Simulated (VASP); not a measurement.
# NiS (R3m) in VASP: a series of runs

Runs on NiS. Level: r2SCAN+U. Tasks: single point.

Everything below comes from runs of VASP 6.6.1. Logs are shortened: lines on timing, memory, paths and dates and some standing lists are left out, and cuts for length are marked.

## (1) The cell of the first run

The structure is trigonal, space group R3m (No. 160). The conventional cell has a = 9.598 Å, b = 9.598 Å, c = 3.148 Å, α = 90.00°, β = 90.00°, γ = 120.00°. Within 2.9 Å of S (site symmetry m) lie 5 Ni at 2.18 to 2.38 Å. Within 2.9 Å of Ni (site symmetry m) lie 5 S at 2.18 to 2.38 Å and 2 Ni at 2.53 Å.

## (2) Single point, r2SCAN+U, collinear spin, ferromagnetic start

The input, POSCAR:

```
NiS
1.0
    4.7990928100      2.7707575300      1.0493904700
   -4.7990928100      2.7707575300      1.0493904700
    0.0000000000     -5.5415150500      1.0493904700
S Ni
3 3
Direct
    0.7140000000      0.7140000000      0.3610000000
    0.3610000000      0.7140000000      0.7140000000
    0.7140000000      0.3610000000      0.7140000000
    0.0000000000      0.0000000000      0.2640000000
    0.2640000000      0.0000000000      0.0000000000
    0.0000000000      0.2640000000      0.0000000000
```

The input, INCAR.step1:

```
SYSTEM = NiS
ALGO     = Normal         ! electronic algorithm
EDIFF    = 1E-4           ! SCF threshold, eV
ENCUT    = 520            ! plane-wave cutoff, eV
GGA      = PE             ! functional
ISMEAR   = -1             ! smearing method
ISPIN    = 2              ! spin polarisation
LASPH    = .True.         ! aspherical terms in the spheres
LCHARG   = .False.        ! write CHGCAR
LDAU     = .True.         ! DFT+U
LDAUJ    = 0 0          
LDAUL    = -1 2           ! shell
LDAUTYPE = 2            
LDAUU    = 0 3.5          ! U, eV
LMAXMIX  = 4              ! l up to which the mixer works
LREAL    = .False.        ! projectors in reciprocal space
LWAVE    = .True.         ! write WAVECAR
MAGMOM   = 0 0 0 2 2 2    ! initial moments
NBANDS   = 37             ! bands
NELM     = 150            ! most SCF steps
PREC     = Accurate       ! precision mode
SIGMA    = 0.05           ! smearing width, eV
```

The input, INCAR.step2:

```
SYSTEM = NiS
ALGO     = Normal         ! electronic algorithm
EDIFF    = 1E-6           ! SCF threshold, eV
ENCUT    = 520            ! plane-wave cutoff, eV
ISIF     = 2              ! what is computed and relaxed
ISMEAR   = -1             ! smearing method
ISPIN    = 2              ! spin polarisation
ISTART   = 1            
LASPH    = .True.         ! aspherical terms in the spheres
LCHARG   = .True.         ! write CHGCAR
LDAU     = .True.         ! DFT+U
LDAUJ    = 0 0          
LDAUL    = -1 2           ! shell
LDAUPRINT= 1            
LDAUTYPE = 2            
LDAUU    = 0 3.5          ! U, eV
LELF     = .True.         ! ELF
LMAXMIX  = 4              ! l up to which the mixer works
LMIXTAU  = .True.       
LORBIT   = 11             ! projections on sites
LREAL    = .False.        ! projectors in reciprocal space
LVHAR    = .True.       
LWAVE    = .False.        ! write WAVECAR
MAGMOM   = 0 0 0 2 2 2    ! initial moments
METAGGA  = R2SCAN         ! meta-GGA
NBANDS   = 37             ! bands
NELM     = 150            ! most SCF steps
PREC     = Accurate       ! precision mode
SIGMA    = 0.05           ! smearing width, eV
```

The input, KPOINTS:

```
k-points
0
Gamma
  5 5 5
  0 0 0
```

Potentials or basis: VASP PAW PBE potentials, release 64 (S, Ni).

On the command line:

```bash
$ cat potpaw_PBE.64/S/POTCAR potpaw_PBE.64/Ni/POTCAR > POTCAR
$ cp INCAR.step1 INCAR
$ mpirun -np 1 vasp_std > vasp.out
$ cp INCAR.step2 INCAR
$ mpirun -np 1 vasp_std > vasp.out
```

OUTCAR:

```text
SYSTEM = NiS
   EDIFF = 1E-6
   ENCUT = 520
   ISIF = 2
   ISMEAR = -1
   ISPIN = 2
   ISTART = 1
   LASPH = .True.
   LORBIT = 11
   LREAL = .False.
   METAGGA = R2SCAN
   NELM = 150
   PREC = Accurate

 ion  position               nearest neighbor table
   1  0.714  0.714  0.361-   4 2.18   6 2.35   5 2.35   5 2.38   6 2.38
   2  0.361  0.714  0.714-   5 2.18   4 2.35   6 2.35   6 2.38   4 2.38
   3  0.714  0.361  0.714-   6 2.18   4 2.35   5 2.35   5 2.38   4 2.38
   4  0.000  0.000  0.264-   1 2.18   3 2.35   2 2.35   2 2.38   3 2.38   5 2.53   6 2.53
   5  0.264  0.000  0.000-   2 2.18   1 2.35   3 2.35   3 2.38   1 2.38   6 2.53   4 2.53
   6  0.000  0.264  0.000-   3 2.18   1 2.35   2 2.35   2 2.38   1 2.38   5 2.53   4 2.53

  LATTYP: Found a trigonal (rhomboedric) cell.
 ALAT       =     5.6400008376
 COS(alpha) =    -0.4480713344

  Lattice vectors:

 A1 = (   4.7990928100,   2.7707575300,   1.0493904700)
 A2 = (  -4.7990928100,   2.7707575300,   1.0493904700)
 A3 = (   0.0000000000,  -5.5415150500,   1.0493904700)

Analysis of symmetry for initial positions (statically):
=====================================================================
 Subroutine PRICEL returns:
 Original cell was already a primitive cell.

 Routine SETGRP: Setting up the symmetry group for a
 trigonal (rhombohedral) supercell.

 Subroutine GETGRP returns: Found  6 space group operations
 (whereof  6 operations were pure point group operations)
 out of a pool of 12 trial point group operations.

The static configuration has the point symmetry C_3v.

Analysis of symmetry for dynamics (positions and initial velocities):
=====================================================================
 Subroutine PRICEL returns:
 Original cell was already a primitive cell.

 Routine SETGRP: Setting up the symmetry group for a
 trigonal (rhombohedral) supercell.

 Subroutine GETGRP returns: Found  6 space group operations
 (whereof  6 operations were pure point group operations)
 out of a pool of 12 trial point group operations.

The dynamic configuration has the point symmetry C_3v.

Analysis of structural, dynamic, and magnetic symmetry:
=====================================================================
 Subroutine PRICEL returns:
 Original cell was already a primitive cell.

 Routine SETGRP: Setting up the symmetry group for a
 trigonal (rhombohedral) supercell.

 Subroutine GETGRP returns: Found  6 space group operations
 (whereof  6 operations were pure point group operations)
 out of a pool of 12 trial point group operations.

The overall configuration has the point symmetry C_3v.

 Subroutine INISYM returns: Found  6 space group operations
 (whereof  6 operations are pure point group operations),
 and found     1 'primitive' translations

----------------------------------------------------------------------------------------

                                     Primitive cell

  volume of cell :      83.7232

  direct lattice vectors                    reciprocal lattice vectors
     4.799092810  2.770757530  1.049390470     0.104186358  0.060152022  0.317644712
    -4.799092810  2.770757530  1.049390470    -0.104186358  0.060152022  0.317644712
     0.000000000 -5.541515050  1.049390470     0.000000000 -0.120304043  0.317644712

  length of vectors
     5.640000838  5.640000838  5.640000834     0.339663400  0.339663400  0.339663401

  position of ions in fractional coordinates (direct lattice)
     0.714000000  0.714000000  0.361000000
     0.361000000  0.714000000  0.714000000
     0.714000000  0.361000000  0.714000000
     0.000000000  0.000000000  0.264000000
     0.264000000  0.000000000  1.000000000
     0.000000000  0.264000000  1.000000000

  ion indices of the primitive-cell ions
   primitive index   ion index
                 1           1
                 2           2
                 3           3
                 4           4
                 5           5
                 6           6

----------------------------------------------------------------------------------------
[... 77 lines left out ...]
   EMIN   =  10.00;   EMAX   =-10.00  energy-range for DOS
   EFERMI =   0.00;   METHOD = LEGACY
   ISMEAR =    -1;   SIGMA  =   0.05  broadening in eV -4-tet -1-fermi 0-gaus
   EFERMI_NEDOS =   21; number of points for ismear=-14 and -15
   IALGO  =     38    algorithm
   IMIX   =      4    mixing-type and parameters
     AMIX     =   0.40;   BMIX     =  1.00
     AMIX_MAG =   1.60;   BMIX_MAG =  1.00
  volume/ion in A,a.u.               =      13.95        94.17
  Fermi-wavevector in a.u.,A,eV,Ry     =   1.360003  2.570033 25.165450  1.849608
  Thomas-Fermi vector in A             =   2.486703
   LORBIT       =     11    0 simple, 1 ext, 2 COOP (PROOUT), +10 PAW based schemes
 LDA+U is selected, type is set to LDAUTYPE =  2
   angular momentum for each species LDAUL =    -1    2
   U (eV)           for each species LDAUU =   0.0  3.5
   J (eV)           for each species LDAUJ =   0.0  0.0
   METAGGA = R2SCAN    functional components
   LHFCALC =     F    Hartree Fock is set to
   AEXX    =    0.0000 exact exchange contribution
   IVDW    =     0    specifies the selected vdW correction
   LEPSILON=     F    determine dielectric tensor
   LRPA    =     F    only Hartree local field effects (RPA)
 spin polarized calculation
  energy-cutoff  :      520.00
  volume of cell :       83.72
 maximum number of plane-waves:      2269
 NGX is ok and might be reduce to    42
   NGX = 21   NGY = 21   NGZ = 21

 number of electron      48.0000015 magnetization      -0.1520732

atom =   4  type =  2  l = 2

 onsite density matrix

spin component  1
[... 83 lines left out ...]
  o =  0.6715  v =  0.0000  0.0000  0.0000  0.0000  0.0000 -0.0379  0.8635 -0.0000  0.4986 -0.0656      0.0000  0.0000  0.0000  0.0000  0.0000  0.0000  0.0000  0.0000  0.0000  0.0000
  o =  0.6720  v = -0.0380  0.8635 -0.0000  0.4986 -0.0658  0.0000  0.0000  0.0000  0.0000  0.0000      0.0000  0.0000  0.0000  0.0000  0.0000  0.0000  0.0000  0.0000  0.0000  0.0000
  o =  0.7999  v =  0.7504  0.0925  0.4636 -0.1602 -0.4333  0.0000  0.0000  0.0000  0.0000  0.0000      0.0000  0.0000  0.0000  0.0000  0.0000  0.0000  0.0000  0.0000  0.0000  0.0000
  o =  0.8001  v =  0.0000  0.0000  0.0000  0.0000  0.0000  0.7504  0.0922  0.4640 -0.1597 -0.4332      0.0000  0.0000  0.0000  0.0000  0.0000  0.0000  0.0000  0.0000  0.0000  0.0000
  o =  0.9246  v =  0.4986  0.0658 -0.0000  0.0380  0.8635  0.0000  0.0000  0.0000  0.0000  0.0000      0.0000  0.0000  0.0000  0.0000  0.0000  0.0000  0.0000  0.0000  0.0000  0.0000
  o =  0.9246  v =  0.0000  0.0000  0.0000  0.0000  0.0000  0.4986  0.0656 -0.0000  0.0379  0.8635      0.0000  0.0000  0.0000  0.0000  0.0000  0.0000  0.0000  0.0000  0.0000  0.0000
  o =  0.9335  v = -0.0402  0.4773 -0.2941 -0.8267  0.0232  0.0000  0.0000  0.0000  0.0000  0.0000      0.0000  0.0000  0.0000  0.0000  0.0000  0.0000  0.0000  0.0000  0.0000  0.0000
  o =  0.9335  v =  0.0000  0.0000  0.0000  0.0000  0.0000 -0.0393  0.4772 -0.2948 -0.8266  0.0227      0.0000  0.0000  0.0000  0.0000  0.0000  0.0000  0.0000  0.0000  0.0000  0.0000
  o =  0.9490  v =  0.0000  0.0000  0.0000  0.0000  0.0000 -0.4306  0.1172  0.8354 -0.2030  0.2486      0.0000  0.0000  0.0000  0.0000  0.0000  0.0000  0.0000  0.0000  0.0000  0.0000
  o =  0.9490  v = -0.4304  0.1167  0.8358 -0.2021  0.2485  0.0000  0.0000  0.0000  0.0000  0.0000      0.0000  0.0000  0.0000  0.0000  0.0000  0.0000  0.0000  0.0000  0.0000  0.0000

 number of electron      48.0000015 magnetization       0.0005846

 Free energy of the ion-electron system (eV)
  ---------------------------------------------------
  ext. energy  EPLUGINS =         0.00000000
  ---------------------------------------------------
  free energy    TOTEN  =       -56.12804408 eV

  energy without entropy =      -56.10642237  energy(sigma->0) =      -56.11723323

 E-fermi :   7.5794     XC(G=0): -12.2178

 val. band max:        7.5683528399   @ k =  -0.4000   0.2000   0.0000
 cond. band min:       7.6161887093   @ k =  -0.4000   0.4000   0.2000
 fundamental gap:      0.0478358694
 Fermi energy:         7.5794278068

 spin component 1

 k-point     1 :       0.0000    0.0000    0.0000
  band No.  band energies     occupation
      1      -8.3570      1.00000
      2      -6.3419      1.00000
      3      -6.3419      1.00000
      4       1.1930      1.00000
      5       1.1930      1.00000
      6       1.4303      1.00000
[... 730 lines left out ...]
     35      16.3824      0.00000
     36      17.1893      0.00000
 Fermi energy:         7.5794278068

 spin component 2

 k-point     1 :       0.0000    0.0000    0.0000
  band No.  band energies     occupation
      1      -8.3570      1.00000
      2      -6.3419      1.00000
      3      -6.3419      1.00000
      4       1.1929      1.00000
      5       1.1929      1.00000
      6       1.4301      1.00000
[... 730 lines left out ...]
     35      16.3824      0.00000
     36      17.1893      0.00000
 [bands above 36 left out]

------------------------ aborting loop because EDIFF is reached ----------------------------------------

  FORCE on cell =-STRESS in cart. coord.  units (eV):
  Direction    XX          YY          ZZ          XY          YZ          ZX
  --------------------------------------------------------------------------------------
  -------------------------------------------------------------------------------------
  Total       -3.6497494     -3.6497494     -4.5817548     -0.0000000     -0.0000000      0.0000000
  in kB      -69.8437570    -69.8437570    -87.6791614     -0.0000000     -0.0000003      0.0000000
  external PRESSURE =     -75.7888918 kB  Pullay stress =       0.0000000 kB

 VOLUME and BASIS-vectors are now :
 -----------------------------------------------------------------------------
  energy-cutoff  :      520.00
  volume of cell :       83.72
      direct lattice vectors                 reciprocal lattice vectors
     4.799092810  2.770757530  1.049390470     0.104186358  0.060152022  0.317644712
    -4.799092810  2.770757530  1.049390470    -0.104186358  0.060152022  0.317644712
     0.000000000 -5.541515050  1.049390470     0.000000000 -0.120304043  0.317644712

 POSITION                                       TOTAL-FORCE (eV/Angst)
 -----------------------------------------------------------------------------------
      0.00000      1.95615      1.87736         0.000000     -1.750466      0.319955
     -1.69408     -0.97808      1.87736         1.515948      0.875233      0.319955
      1.69408     -0.97808      1.87736        -1.515948      0.875233      0.319955
      0.00000     -1.46296      0.27704         0.000000      0.739990     -0.319955
      1.26696      0.73148      0.27704        -0.640851     -0.369995     -0.319955
     -1.26696      0.73148      0.27704         0.640851     -0.369995     -0.319955
 -----------------------------------------------------------------------------------
    total drift:                                0.000000     -0.000001     -0.000531

  FREE ENERGIE OF THE ION-ELECTRON SYSTEM (eV)
  ---------------------------------------------------
  free  energy   TOTEN  =       -56.1280440810 eV

  energy  without entropy=      -56.1064223712  energy(sigma->0) =      -56.11723323

 total charge

# of ion       s       p       d       tot
------------------------------------------
    1        1.337   2.320   0.000   3.658
    2        1.337   2.320   0.000   3.658
    3        1.337   2.320   0.000   3.658
    4        0.409   0.509   8.527   9.444
    5        0.409   0.509   8.527   9.444
    6        0.409   0.509   8.527   9.444
--------------------------------------------------
tot          5.238   8.487  25.582  39.307

 magnetization (x)

# of ion       s       p       d       tot
------------------------------------------
    1        0.000  -0.000   0.000  -0.000
    2        0.000  -0.000   0.000  -0.000
    3        0.000  -0.000   0.000  -0.000
    4        0.000   0.000   0.000   0.000
    5        0.000   0.000   0.000   0.000
    6        0.000   0.000   0.000   0.000
--------------------------------------------------
tot          0.000  -0.000   0.001   0.001
```

It took 18 min on 1 thread of Intel Xeon 6975P-C (Granite Rapids), shared host; peak memory 0.41 GiB.

What came out:

```yaml
Free_energy: -56.1280 eV
Pressure: -7.6 GPa
Largest_force: 1.779 eV/Å
Band_gap_on_the_k_mesh: zero (filled and empty bands overlap)
Net_moment: 0.00 μB per cell
Valence_electrons_inside_the_program's_atomic_spheres: S 3.66; Ni 9.44
```

Forces on the atoms (eV/Å):
```
S    0.000 -1.750  0.320
S    1.516  0.875  0.320
S   -1.516  0.875  0.320
Ni   0.000  0.740 -0.320
Ni  -0.641 -0.370 -0.320
Ni   0.641 -0.370 -0.320
```

Stress tensor (GPa, compression positive):
```
-6.98  0.00  0.00
 0.00 -6.98  0.00
 0.00  0.00 -8.77
```

Eigenvalues of the final occupation matrices:
| site | spin | trace | eigenvalues |
| --- | --- | --- | --- |
| site 4 d | 1 | 4.28 | 0.67 0.80 0.92 0.93 0.95 |
| site 4 d | 2 | 4.28 | 0.67 0.80 0.92 0.93 0.95 |
| site 5 d | 1 | 4.28 | 0.67 0.80 0.92 0.93 0.95 |
| site 5 d | 2 | 4.28 | 0.67 0.80 0.92 0.93 0.95 |
| site 6 d | 1 | 4.28 | 0.67 0.80 0.92 0.93 0.95 |
| site 6 d | 2 | 4.28 | 0.67 0.80 0.92 0.93 0.95 |

Caveat: the k points lie up to 0.43 Å⁻¹ apart, too coarse for converged energies and pressures of a metal; the PAW data sets were made with another functional, which shifts forces and pressure a little. The state reached can hang on the start; a lower one may exist.

## (3) Single point, r2SCAN+U, collinear spin, ferromagnetic start

POSCAR is that of step 2.

The input, INCAR.step1:

```
PREC = Accurate
ENCUT = 520
ISMEAR = -1
SIGMA = 0.05
LREAL = F
LASPH = T
NELM = 150
ISPIN = 2
MAGMOM = 0 0 0 2 2 2
LMAXMIX = 4
LDAU = T
LDAUTYPE = 2
LDAUL = -1 2
LDAUU = 0 3.5
LDAUJ = 0 0
NBANDS = 37
GGA = PE
ALGO = Normal
EDIFF = 1E-4
LWAVE = T
LCHARG = F
```

The input, INCAR.step2:

```
PREC = Accurate
ENCUT = 520
EDIFF = 1E-6
ISMEAR = -1
SIGMA = 0.05
LREAL = F
LASPH = T
NELM = 150
ALGO = Normal
ISIF = 2
LWAVE = F
LCHARG = F
ISPIN = 2
MAGMOM = 0 0 0 2 2 2
LORBIT = 11
LMAXMIX = 4
LDAU = T
LDAUTYPE = 2
LDAUL = -1 2
LDAUU = 0 3.5
LDAUJ = 0 0
LDAUPRINT = 1
METAGGA = R2SCAN
LMIXTAU = T
NBANDS = 37
ISTART = 1
```

The input, KPOINTS:

```
Automatic mesh
0
Gamma
  5 5 5
```

Potentials or basis: VASP PAW PBE potentials, release 64 (S, Ni).

On the command line:

```bash
$ cat potpaw_PBE.64/S/POTCAR potpaw_PBE.64/Ni/POTCAR > POTCAR
$ cp INCAR.step1 INCAR
$ mpirun -np 1 vasp_std > vasp.out
$ cp INCAR.step2 INCAR
$ mpirun -np 1 vasp_std > vasp.out
```

It took 19 min on 1 thread of Intel Xeon 6975P-C (Granite Rapids), shared host; peak memory 0.41 GiB.

It converged, with:

* Free energy: -56.1280 eV
* Pressure: -7.6 GPa
* Largest force: 1.779 eV/Å
* Band gap on the k mesh: zero (filled and empty bands overlap)
* Net moment: 0.00 μB per cell
* Valence electrons inside the program's atomic spheres: S 3.66; Ni 9.44

Forces on the atoms (eV/Å):
```
S    0.000 -1.750  0.320
S    1.516  0.875  0.320
S   -1.516  0.875  0.320
Ni   0.000  0.740 -0.320
Ni  -0.641 -0.370 -0.320
Ni   0.641 -0.370 -0.320
```

Stress tensor (GPa, compression positive):
```
-6.98  0.00  0.00
 0.00 -6.98  0.00
 0.00  0.00 -8.77
```

Levels at points of the mesh, in eV from the Fermi level:
Spin up:
| k point | band 22 | band 23 | band 24 | band 25 | band 26 | band 27 |
| --- | --- | --- | --- | --- | --- | --- |
| (0.00, 0.00, 0.00) | -1.51 | -0.25 | 0.79 | 0.79 | 1.17 | 1.17 |
Spin down:
```csv
k point,band 20,band 21,band 22,band 23,band 24,band 25,band 26,band 27,band 28,band 29
"(0.00, 0.00, 0.00)",-2.15,-1.76,-1.51,-0.25,0.79,0.79,1.18,1.18,4.73,7.09
```

Eigenvalues of the final occupation matrices:
| site | spin | trace | eigenvalues |
| --- | --- | --- | --- |
| site 4 d | 1 | 4.28 | 0.67 0.80 0.92 0.93 0.95 |
| site 4 d | 2 | 4.28 | 0.67 0.80 0.92 0.93 0.95 |
| site 5 d | 1 | 4.28 | 0.67 0.80 0.92 0.93 0.95 |
| site 5 d | 2 | 4.28 | 0.67 0.80 0.92 0.93 0.95 |
| site 6 d | 1 | 4.28 | 0.67 0.80 0.92 0.93 0.95 |
| site 6 d | 2 | 4.28 | 0.67 0.80 0.92 0.93 0.95 |

Caveat: the k points lie up to 0.43 Å⁻¹ apart, too coarse for converged energies and pressures of a metal; the PAW data sets were made with another functional, which shifts forces and pressure a little.
